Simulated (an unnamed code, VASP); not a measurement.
# Cross-check of HfS2 between VASP and the unnamed code, part 2 of 2

One calculation is typed for both programs; each brings its own data sets and cutoff. How far apart do they land?

VASP 6.6.1 and the unnamed code.

So far. Step 2 (VASP: band structure, HSE06, spin-orbit coupling): The k-mesh is coarse for exact exchange; levels may shift by about 0.1 eV on a finer one.

**3. The unnamed code: band structure, HSE06, spin-orbit coupling**

Level of this step: the unnamed code beside VASP: Kohn-Sham DFT, plane waves, HSE06, spin-orbit coupling (unnamed code).

The unnamed code runs on its fully relativistic PAW (standard-fr) files.

The same cell, functional, mesh and smearing now go to the unnamed code, which takes its cutoff from its data sets.

input.yaml reads:

```yaml
crystal:
  lattice:
    - [3.63966418, 0.0, 0.0]
    - [-1.81983209, 3.1520416411, 0.0]
    - [0.0, 0.0, 6.05556247]
  atoms:
    - { symbol: Hf, position: [0.0, 0.0, 0.0] }
    - { symbol: S, position: [0.66666667, 0.33333333, 0.76395205] }
    - { symbol: S, position: [0.33333333, 0.66666667, 0.23604795] }
hamiltonian:
  xc: { exchange: pbe, correlation: pbe, exx: { coeff: 0.25, omega: 0.2 } }
  pseudopotentials: { kind: paw_fr }
magnetization:
  noncollinear: true
  spin_orbit: true
kpoints:
  mp_grid: { grid: [4, 4, 3] }
  band_path:
    path:
      - [0.0, 0.0, 0.0]
      - [0.4, 0.0, 0.0]
      - [0.4, 0.2, 0.0]
      - [0.2, 0.2, 0.0]
      - [0.0, 0.0, 0.1]
      - [0.0, 0.0, 0.5]
      - [0.4, 0.0, 0.5]
      - [0.5, 0.0, 0.5]
      - [0.4, 0.2, 0.5]
      - [0.2, 0.2, 0.5]
      - [0.5, 0.0, 0.4]
      - [0.33333, 0.33333, 0.0]
      - [0.33333, 0.33333, 0.5]
    npoints: 1
scf:
  occupations: { method: gaussian, width: 0.02 }
  n_extra_bands: 14
output:
  forces: true
  stress: true
  eigenvalues: true
```

The run is started by

```sh
$ dft run input.yaml --threads 4 --pin off --max-ram 9216MiB --backend cpu --events-out ev --progress --plain --runs-dir out
```

Numbers of over 12 decimals in the logs are rounded to 6 here.

What it wrote:

```text
Warning: output.stress: scf.convergence.dr2_threshold = 1e-7 eV (the SCF's general default) is looser than the 3e-10 eV advised for a printed stress (1e-10 eV for each atom of the cell: 3). What an SCF threshold leaves in a stress goes as its square root, and in the free energy as the threshold itself, and one threshold admits the most on a small cell: [figures from the program's tests cut] Set scf.convergence.dr2_threshold to 3e-10 eV or tighter. The threshold is an SCF's pass mark: one that does not reach it within its budget of iterations ends unconverged, or closes short of it on a stop that the run arms, and scf.convergence.dr2_threshold's page says what that costs each kind of run
Warning: output.stress: scf.exx.energy_threshold = 1e-6 eV is looser than the 3e-8 eV advised for a stress under a hybrid functional (1e-8 eV for each atom of the cell: 3). Every SCF of the exchange loop can meet its threshold on dr2 while the loop round them stops early: no threshold on dr2 bounds what that leaves in the stress. Set scf.exx.energy_threshold to 3e-8 eV or tighter. The threshold is the loop's pass mark: a loop that does not reach it within its budget of cycles ends unconverged, and scf.exx.energy_threshold's page has the law
scf.n_extra_bands = 14 over 38 filled bands (N_el = 38.0): the run solves 52 bands
Engine: dft, x86_64-unknown-linux-gnu
Pseudopotentials: kind: paw_fr
Pseudopotential: Hf, paw_fr, valence charge 26, recommended cutoff 420 eV (normal), Hf.paw#standard-fr
Pseudopotential: S, paw_fr, valence charge 6, recommended cutoff 420 eV (normal), S.paw#standard-fr
Functional definition: unnamed
  parameter a_1 = 0.25
  parameter omega_1 = 0.2/angstrom
  exchange = pbe_x + (-a_1)*pbe_x_sr(omega_1) + a_1*exact_x_sr(omega_1)
  correlation = pbe_c
non-collinear run that drives no moment, with spin-orbit: no starting moment large enough to seed its density (crystal.atoms[].spin), no starting occupations that ask for one, no magnetisation constraint and no magnetic field, so the semilocal B_xc is pinned to zero
Crystal: 3 atoms, lattice volume = 69.472 Å³
Basis set: ecut = 420 eV, 1317 PW (Γ), exchange–correlation on 50×50×90 points (8 copies of the dense FFT grid, shifted against one another)
Bands: 52, of which v1, the nominal top of the filled ones, is band 38 counted from 1 (37 counted from 0)
Symmetry: 12 space group operations + 12 with time reversal
Magnetic group: BNS 164.86 (UNI 1316), of the structure as read, at distance tolerance 4.1e-5 Å
k-points: 9 of 48
Projection manifold: j_resolved (fully-relativistic pseudo-atomic orbitals)
Non-local potential: Hf, projectors of the file, l = 0: 3, l = 1: 4, l = 2: 4, l = 3: 6
Non-local potential: S, projectors of the file, l = 0: 2, l = 1: 4, l = 2: 4
PAW form: soft (Blöchl's): semilocal exchange-correlation on the pseudo side does not see the compensation charge
PAW frozen core: Hf, regenerated for the run's functional, and the local potential with it (the file was generated under x = pbe(κ = 0.804, μ = 0.219515), c = pbe(β = 0.066725))
PAW frozen core: S, regenerated for the run's functional, and the local potential with it (the file was generated under x = pbe(κ = 0.804, μ = 0.219515), c = pbe(β = 0.066725))
PAW one-centre angular grid: Hf, 590 points (default); XC on 160 Gauss nodes
PAW one-centre angular grid: S, 110 points (default); XC on 64 Gauss nodes
Initial density: superposition of atomic densities (chi_scale 0.1, normalization cell, long waves kept (reshape's long-wave potential 0.09 eV rms))
Initial wavefunctions: pseudopotential atomic-orbital guess
Functional: x = pbe(κ = 0.804, μ = 0.219515), c = pbe(β = 0.066725), warm-up for x = pbe(κ = 0.804, μ = 0.219515) + 0.25 (exact − pbe) at short range (hse, ω = 0.2 Å⁻¹), c = pbe(β = 0.066725)
SCF iter   1: F=—  HF=-17550.195932 eV  |F-HF|=—  |Δ(HF+E_count)|=         —  Δρ=5.68e-2  dr2=6.92e0  dr2_m=0.00e0 (ungated)  ethr=1.00e-1  |M|=0.00e0 ∫|m|=0.00e0 μB  |m|>n=0.0e0 m-floor=0.0e0 τ_xc=0.0e0  β_m=0.30  ⟨swp⟩=5.1  Hψ=1603  notcnv=0
preconditioner: auto → none  [insulator: Δε(μ)=0.753 eV  Ē_g=13.869 eV  σ=0.020 eV  W_gap=1.00  n_scr=22 (ndim 8)  ℏωp=24.4 eV  f_vac=0.056  D(μ)=0.00/eV (n_scr^D=0)]
SCF iter   2: F=—  HF=-17548.905943 eV  |F-HF|=—  |Δ(HF+E_count)|=    1.29e0  Δρ=2.90e-2  dr2=8.47e-1  dr2_m=0.00e0 (ungated)  ethr=1.82e-2  |M|=0.00e0 ∫|m|=0.00e0 μB  |m|>n=0.0e0 m-floor=0.0e0 τ_xc=0.0e0  β_m=0.28  ⟨swp⟩=4.2  Hψ=1243  notcnv=0
SCF iter   3: F=—  HF=-17548.751087 eV  |F-HF|=—  |Δ(HF+E_count)|=   1.55e-1  Δρ=1.85e-2  dr2=1.46e-1  dr2_m=0.00e0 (ungated)  ethr=2.23e-3  |M|=0.00e0 ∫|m|=0.00e0 μB  |m|>n=0.0e0 m-floor=0.0e0 τ_xc=0.0e0  β_m=0.47  ⟨swp⟩=3.3  Hψ=1089  notcnv=0  defer=2
iter 4 solved again at ethr=2.90e-5 eV; its pass at ethr=3.84e-4 eV (dr2=1.10e-2 eV) is discarded
SCF iter   4: F=—  HF=-17548.747767 eV  |F-HF|=—  |Δ(HF+E_count)|=   3.32e-3  Δρ=4.99e-3  dr2=1.10e-2  dr2_m=0.00e0 (ungated)  ethr=2.90e-5  |M|=0.00e0 ∫|m|=0.00e0 μB  |m|>n=0.0e0 m-floor=0.0e0 τ_xc=0.0e0  β_m=0.57  ⟨swp⟩=3.7  Hψ=2130  notcnv=0  defer=6
[...]
Frozen-core exchange: fock
SCF iter   1: F=—  HF=-17533.721211 eV  |F-HF|=—  |Δ(HF+E_count)|=         —  Δρ=8.85e-5  dr2=7.55e-6  dr2_m=0.00e0 (ungated)  ethr=1.47e-5  |M|=0.00e0 ∫|m|=0.00e0 μB  |m|>n=0.0e0 m-floor=0.0e0 τ_xc=0.0e0  β_m=0.30  ⟨swp⟩=2.3  Hψ=942  notcnv=0
preconditioner: auto → none  [insulator: Δε(μ)=2.045 eV  Ē_g=16.043 eV  σ=0.020 eV  W_gap=1.00  n_scr=22 (ndim 8)  ℏωp=24.4 eV  f_vac=0.110  D(μ)=0.00/eV (n_scr^D=0)]
SCF iter   2: F=—  HF=-17533.721211 eV  |F-HF|=—  |Δ(HF+E_count)|=   7.40e-7  Δρ=4.43e-5  dr2=1.02e-6  dr2_m=0.00e0 (ungated)  ethr=1.92e-8  |M|=0.00e0 ∫|m|=0.00e0 μB  |m|>n=0.0e0 m-floor=0.0e0 τ_xc=0.0e0  β_m=0.62  ⟨swp⟩=4.0  Hψ=996  notcnv=0
SCF iter   3: F=—  HF=-17533.721210 eV  |F-HF|=—  |Δ(HF+E_count)|=   1.16e-7  Δρ=1.30e-5  dr2=5.01e-7  dr2_m=0.00e0 (ungated)  ethr=1.98e-9  |M|=0.00e0 ∫|m|=0.00e0 μB  |m|>n=0.0e0 m-floor=0.0e0 τ_xc=0.0e0  β_m=0.55  ⟨swp⟩=3.2  Hψ=1062  notcnv=0
SCF iter   4: F=—  HF=-17533.721211 eV  |F-HF|=—  |Δ(HF+E_count)|=   1.02e-6  Δρ=5.55e-6  dr2=2.57e-8  dr2_m=0.00e0 (ungated)  ethr=9.08e-10  |M|=0.00e0 ∫|m|=0.00e0 μB  |m|>n=0.0e0 m-floor=0.0e0 τ_xc=0.0e0  β_m=0.55  ⟨swp⟩=4.1  Hψ=1209  notcnv=0
SCF iter   5: F=—  HF=-17533.721212 eV  |F-HF|=—  |Δ(HF+E_count)|=   3.53e-8  Δρ=3.18e-6  dr2=1.31e-8  dr2_m=0.00e0 (ungated)  ethr=4.74e-11  |M|=0.00e0 ∫|m|=0.00e0 μB  |m|>n=0.0e0 m-floor=0.0e0 τ_xc=0.0e0  β_m=0.55  ⟨swp⟩=4.4  Hψ=1249  notcnv=0  defer=2
SCF iter   6: F=-17533.721212 eV  HF=-17533.721212 eV  |F-HF|=3.13e-10  |Δ(HF+E_count)|=   3.50e-9  Δρ=8.78e-7  dr2=5.37e-10  dr2_m=0.00e0 (ungated)  ethr=3.14e-11  |M|=0.00e0 ∫|m|=0.00e0 μB  |m|>n=0.0e0 m-floor=0.0e0 τ_xc=0.0e0  ⟨swp⟩=2.8  Hψ=840  notcnv=0
SCF 3 converged in 6 iterations: F = -17533.721212 eV  dr2 = 5.37e-10
  Residual-converged pass: ⟨swp⟩=3.3  Hψ=1116  notcnv=0  max |occ|·‖R‖ = 5.3e-7 eV (tolerance 5.4e-7 eV)  dr2=5.11e-10  dr2_m=0.00e0 (ungated)  dr2_onsite=3.27e-11  max |Δocc| = 0.0e0
hybrid outer 2: dexx = +1.414e-6 eV, tail = 9.08e-8 eV, Δε = 5.84e-3 eV (about 2.34e-4 eV left of the loop's levels), ΔF = 9.81e-3 eV/Å (tail 1.87e-3)
Projection manifold: j_resolved (fully-relativistic pseudo-atomic orbitals)
Exchange kernel: α = 0.2500, screened, ω = 0.2000 Å⁻¹, Wigner–Seitz truncation, v(0) = 1100.5099 eV·Å³, q-mesh 4×4×3, nearest image of the exchange supercell L = 14.56 Å, pair-density grid 18×18×27, without the augmentation charges, whose exchange is taken in its separable form by FFT convolution over the k-point mesh (sized by the pseudopotential files, 24×24×45 at the most), smooth part of the exact exchange by density-matrix convolution
Frozen-core exchange: fock
SCF iter   1: F=—  HF=-17533.721212 eV  |F-HF|=—  |Δ(HF+E_count)|=         —  Δρ=2.55e-6  dr2=2.61e-9  dr2_m=0.00e0 (ungated)  ethr=1.19e-9  |M|=0.00e0 ∫|m|=0.00e0 μB  |m|>n=0.0e0 m-floor=0.0e0 τ_xc=0.0e0  β_m=0.30  ⟨swp⟩=5.7  Hψ=1122  notcnv=0
preconditioner: auto → none  [insulator: Δε(μ)=2.046 eV  Ē_g=16.043 eV  σ=0.020 eV  W_gap=1.00  n_scr=22 (ndim 8)  ℏωp=24.4 eV  f_vac=0.111  D(μ)=0.00/eV (n_scr^D=0)]
SCF iter   2: F=-17533.721212 eV  HF=-17533.721212 eV  |F-HF|=3.64e-11  |Δ(HF+E_count)|=  1.96e-10  Δρ=6.29e-7  dr2=2.71e-10  dr2_m=0.00e0 (ungated)  ethr=3.74e-12  |M|=0.00e0 ∫|m|=0.00e0 μB  |m|>n=0.0e0 m-floor=0.0e0 τ_xc=0.0e0  ⟨swp⟩=4.0  Hψ=1267  notcnv=0
SCF 4 converged in 2 iterations: F = -17533.721212 eV  dr2 = 2.71e-10
  Residual-converged pass: ⟨swp⟩=2.0  Hψ=716  notcnv=0  max |occ|·‖R‖ = 8.4e-7 eV (tolerance 1.0e-6 eV)  dr2=2.72e-10  dr2_m=0.00e0 (ungated)  dr2_onsite=6.34e-11  max |Δocc| = 0.0e0
hybrid outer 3: dexx = +9.612e-10 eV, tail = 8.65e-10 eV, Δε = 1.49e-4 eV (about 2.68e-5 eV left of the loop's levels), ΔF = 1.50e-4 eV/Å (tail 1.65e-4)
NSCF: frozen V_eff on 13 k-points
hybrid SCF converged: 3 outer / 15 inner (+7 warm-up), last move |dexx| = 9.61e-10 eV, tail = 8.65e-10 eV
Magnetization: |M| = 0.0000 μB,  M = (+0.0000, +0.0000, +0.0000) μB
Absolute magnetization: 0.0000 μB (∫|m|)
  site 0: m = (+0.0000, +0.0000, +0.0000) μB, |m| = 0.0000 μB  (R = 1.05 Å)
  site 1: m = (+0.0000, +0.0000, +0.0000) μB, |m| = 0.0000 μB  (R = 1.05 Å)
  site 2: m = (+0.0000, +0.0000, +0.0000) μB, |m| = 0.0000 μB  (R = 1.05 Å)
Free energy (F): -17533.721212 eV
Frozen-core exchange: fock
Harris-Foulkes:  -17533.721212 eV  (|F-HF|=3.64e-11)
Internal energy: -17533.721212 eV  (E = F + TS)
E sigma→0 (E₀):  -17533.721212 eV
Fermi energy:    8.931834 eV
--- Per-component energies (eV) ---
  E_band       = -322.429790
  E_kinetic    = 630.151200
  E_local      = -8452.094356  (includes V_loc(G=0)·N_el)
  E_nonlocal   = -1203.464846
  E_hartree    = 3896.997820
  E_xc         = -391.353146
  E_vxc        = -349.266821  (∫ρ·V_xc dr)
  E_exx        = -138.346441  (= α·E_x^exact, valence–valence)
  E_paw        = -8080.328184  (= ΣΔE_a)
  E_vpaw       = 1534.942376  (= ΣTr[D̂ρ^β])
  E_aug_tail   = 0.000002  (compensation charges beyond the density's cutoff)
  E_ewald      = -3796.304433
  E_core_change = 1.021172  (= ΣΔE_core)
  E_smearing   = -0.000000  (= −TS)
  E_closure    = 0.000000  (closes the sum)
  Σ components = -17533.721212   (vs F -17533.721212, Δ=0.00e0)
--- Forces (eV/Å), atoms counted from 1 ---
  atom   1  Hf    -0.00000000     0.00000000    -0.00000000
  atom   2  S      0.00000000     0.00000000    -0.02498202
  atom   3  S     -0.00000000    -0.00000000     0.02498202
  max |Σ_I F_I| component: 6.94e-18 eV/Å
--- Stress (GPa, compression-positive) ---
        1.213909       0.000000       0.000000
        0.000000       1.213909       0.000000
        0.000000       0.000000       1.078231
  P = ⅓ Tr σ = 1.1687 GPa (11.687 kbar)
--- Band table (eV; the first three rows and the last of 9) ---
  k-point 0: bands = [... 34 lower, 7.8717, 7.8717, 7.9092, 7.9092, 10.8262, 10.8262, 10.8738, 10.8738, ... 10 higher]
  k-point 1: bands = [... 34 lower, 7.6714, 7.6714, 7.8363, 7.8363, 10.8143, 10.8143, 10.8475, 10.8475, ... 10 higher]
  k-point 2: bands = [... 34 lower, 6.7962, 6.7962, 7.4775, 7.4775, 10.4851, 10.4851, 12.1886, 12.1886, ... 10 higher]
  k-point 8: bands = [... 34 lower, 5.6937, 5.6937, 6.5032, 6.5032, 11.4426, 11.4426, 11.8802, 11.8802, ... 10 higher]
```

Run time: 2.7 min. Hardware: 4 threads of Intel Xeon Platinum 8375C at 2.90GHz (Ice Lake), shared host; peak memory 1.6 GiB.

The column dr2 measures how far the density is from self-consistency, as an energy; F and HF (Harris–Foulkes) agree once it is small.

**4. Differences**

Known differences besides the PAW data sets themselves: spin-orbit coupling enters by fully relativistic files in the unnamed code and inside the spheres in VASP; exact exchange at q = 0 is treated differently, which shows on coarse meshes; VASP keeps PBE cores, the unnamed code makes them for the functional; the data sets hold 38 valence electrons in the unnamed code (fully relativistic PAW (standard-fr) files) and 22 in VASP; the cutoff is 420 eV in the unnamed code and 400 eV in VASP; VASP takes a coarser grid for exact exchange (PRECFOCK = Fast). Total energies have different zeros and are not compared.

Compared:

| quantity | unnamed code | VASP | difference |
| --- | --- | --- | --- |
| gap over the path points (eV) | 1.999 | 1.957 | +0.043 |

Forces (eV/Å; atoms numbered as in POSCAR):

| atom | unnamed code x, y, z | VASP x, y, z |
| --- | --- | --- |
| Hf1 | 0.000, 0.000, 0.000 | 0.000, 0.000, 0.000 |
| S2 | 0.000, 0.000, -0.025 | 0.000, 0.000, 0.104 |
| S3 | 0.000, 0.000, 0.025 | 0.000, 0.000, -0.104 |

Levels at points of the path, from each program's valence-band top (eV; 8 filled, then empty):

```
k (reciprocal lattice)                                                                        unnamed                                                                           VASP
     0.000 0.000 0.000    -3.09 -3.09 -0.24 -0.24 -0.04 -0.04 0.00 0.00 2.92 2.92 2.96 2.96 3.76 3.76    -3.08 -3.08 -0.22 -0.22 -0.04 -0.04 0.00 0.00 2.85 2.85 2.90 2.90 3.70 3.70
     0.400 0.000 0.000  -2.94 -2.94 -2.74 -2.74 -1.60 -1.60 -1.37 -1.37 2.21 2.21 4.97 4.97 5.28 5.28  -2.94 -2.94 -2.74 -2.74 -1.59 -1.59 -1.36 -1.36 2.17 2.17 4.88 4.88 5.20 5.20
     0.400 0.200 0.000  -3.01 -3.01 -2.50 -2.50 -2.35 -2.35 -1.79 -1.79 3.27 3.27 4.70 4.70 5.00 5.00  -2.98 -2.98 -2.49 -2.49 -2.36 -2.36 -1.77 -1.77 3.23 3.23 4.63 4.63 4.94 4.94
     0.200 0.200 0.000  -3.35 -3.35 -2.73 -2.73 -2.11 -2.11 -0.90 -0.90 3.29 3.29 3.98 3.98 5.36 5.36  -3.35 -3.35 -2.71 -2.71 -2.11 -2.11 -0.90 -0.90 3.23 3.23 3.93 3.93 5.27 5.27
     0.000 0.000 0.100  -3.09 -3.09 -0.31 -0.31 -0.12 -0.12 -0.01 -0.01 2.92 2.92 2.96 2.96 3.81 3.81  -3.08 -3.08 -0.31 -0.31 -0.12 -0.12 -0.01 -0.01 2.85 2.85 2.90 2.90 3.74 3.74
     0.000 0.000 0.500  -3.06 -3.06 -1.76 -1.76 -0.26 -0.26 -0.10 -0.10 2.90 2.90 2.93 2.93 4.02 4.02  -3.06 -3.06 -1.75 -1.75 -0.25 -0.25 -0.10 -0.10 2.83 2.83 2.87 2.87 3.95 3.95
     0.400 0.000 0.500  -2.84 -2.84 -2.40 -2.40 -1.33 -1.33 -1.03 -1.03 2.08 2.08 4.97 4.97 5.22 5.22  -2.84 -2.84 -2.40 -2.40 -1.31 -1.31 -1.04 -1.04 2.04 2.04 4.88 4.88 5.14 5.14
     0.500 0.000 0.500  -2.88 -2.88 -2.53 -2.53 -1.33 -1.33 -0.99 -0.99 2.00 2.00 5.10 5.10 5.35 5.35  -2.88 -2.88 -2.54 -2.54 -1.30 -1.30 -0.99 -0.99 1.96 1.96 5.00 5.00 5.27 5.27
     0.400 0.200 0.500  -3.01 -3.01 -2.60 -2.60 -2.07 -2.07 -1.48 -1.48 3.08 3.08 4.72 4.72 5.00 5.00  -2.99 -2.99 -2.59 -2.59 -2.08 -2.08 -1.48 -1.48 3.04 3.04 4.64 4.64 4.93 4.93
     0.200 0.200 0.500  -2.79 -2.79 -2.34 -2.34 -2.12 -2.12 -0.99 -0.99 3.45 3.45 3.59 3.59 5.22 5.22  -2.79 -2.79 -2.31 -2.31 -2.12 -2.12 -0.99 -0.99 3.39 3.39 3.54 3.54 5.13 5.13
```

The forces differ by 61 meV/Å r.m.s., which is 124.1 % of the r.m.s. force of 0.05 eV/Å (both taken over all components). Among the levels compared (up to four filled and three empty ones at each point), filled levels agree within 30 meV and empty ones within 100 meV.

**5. Further runs**

The difference is large enough to ask for its cause, so further runs change the set-up of one program at a time, as the table lists.

```csv
run,r.m.s. force difference (meV/Å)
as above,61
"cores kept as stored, as VASP does",58
The unnamed code's larger PAW set (cutoff 620 eV),62
norm-conserving potentials (cutoff 789 eV),82
```

Wall times of the further runs, in the table's order: the unnamed code 2.6 min, the unnamed code 11 min and the unnamed code 1.8 min, on 4 threads of Intel Xeon Platinum 8375C at 2.90GHz (Ice Lake), shared host.

**6. Outcome**

| Item | Value |
| --- | --- |
| r.m.s. force difference (band structure, HSE06, spin-orbit coupling) | 61 meV/Å |
| difference in gap over the path points (band structure, HSE06, spin-orbit coupling) | 0.043 eV |

**Reading.** The r.m.s. force difference is 61 meV/Å (band structure, HSE06, spin-orbit coupling), beyond the 12 meV/Å picked in this series as the mark of a large difference. For band structure, HSE06, spin-orbit coupling: no further run halves the r.m.s. force difference; only the unnamed code's side was varied. How closely two codes agree says nothing of how well the functional describes the real material.

[Lines on the potential files, build, host, timing and source positions are cut from VASP's logs without a mark.]

[Logs are printed without paths, hosts, clocks, repeated set-up lines and the standing remarks that a program may print on its own settings, such as how far it seeks lower states.]

[Hosts, paths, dates, database ids (printed as entryN), source tags and the programs' standing remarks are cut or masked in the printed files.]
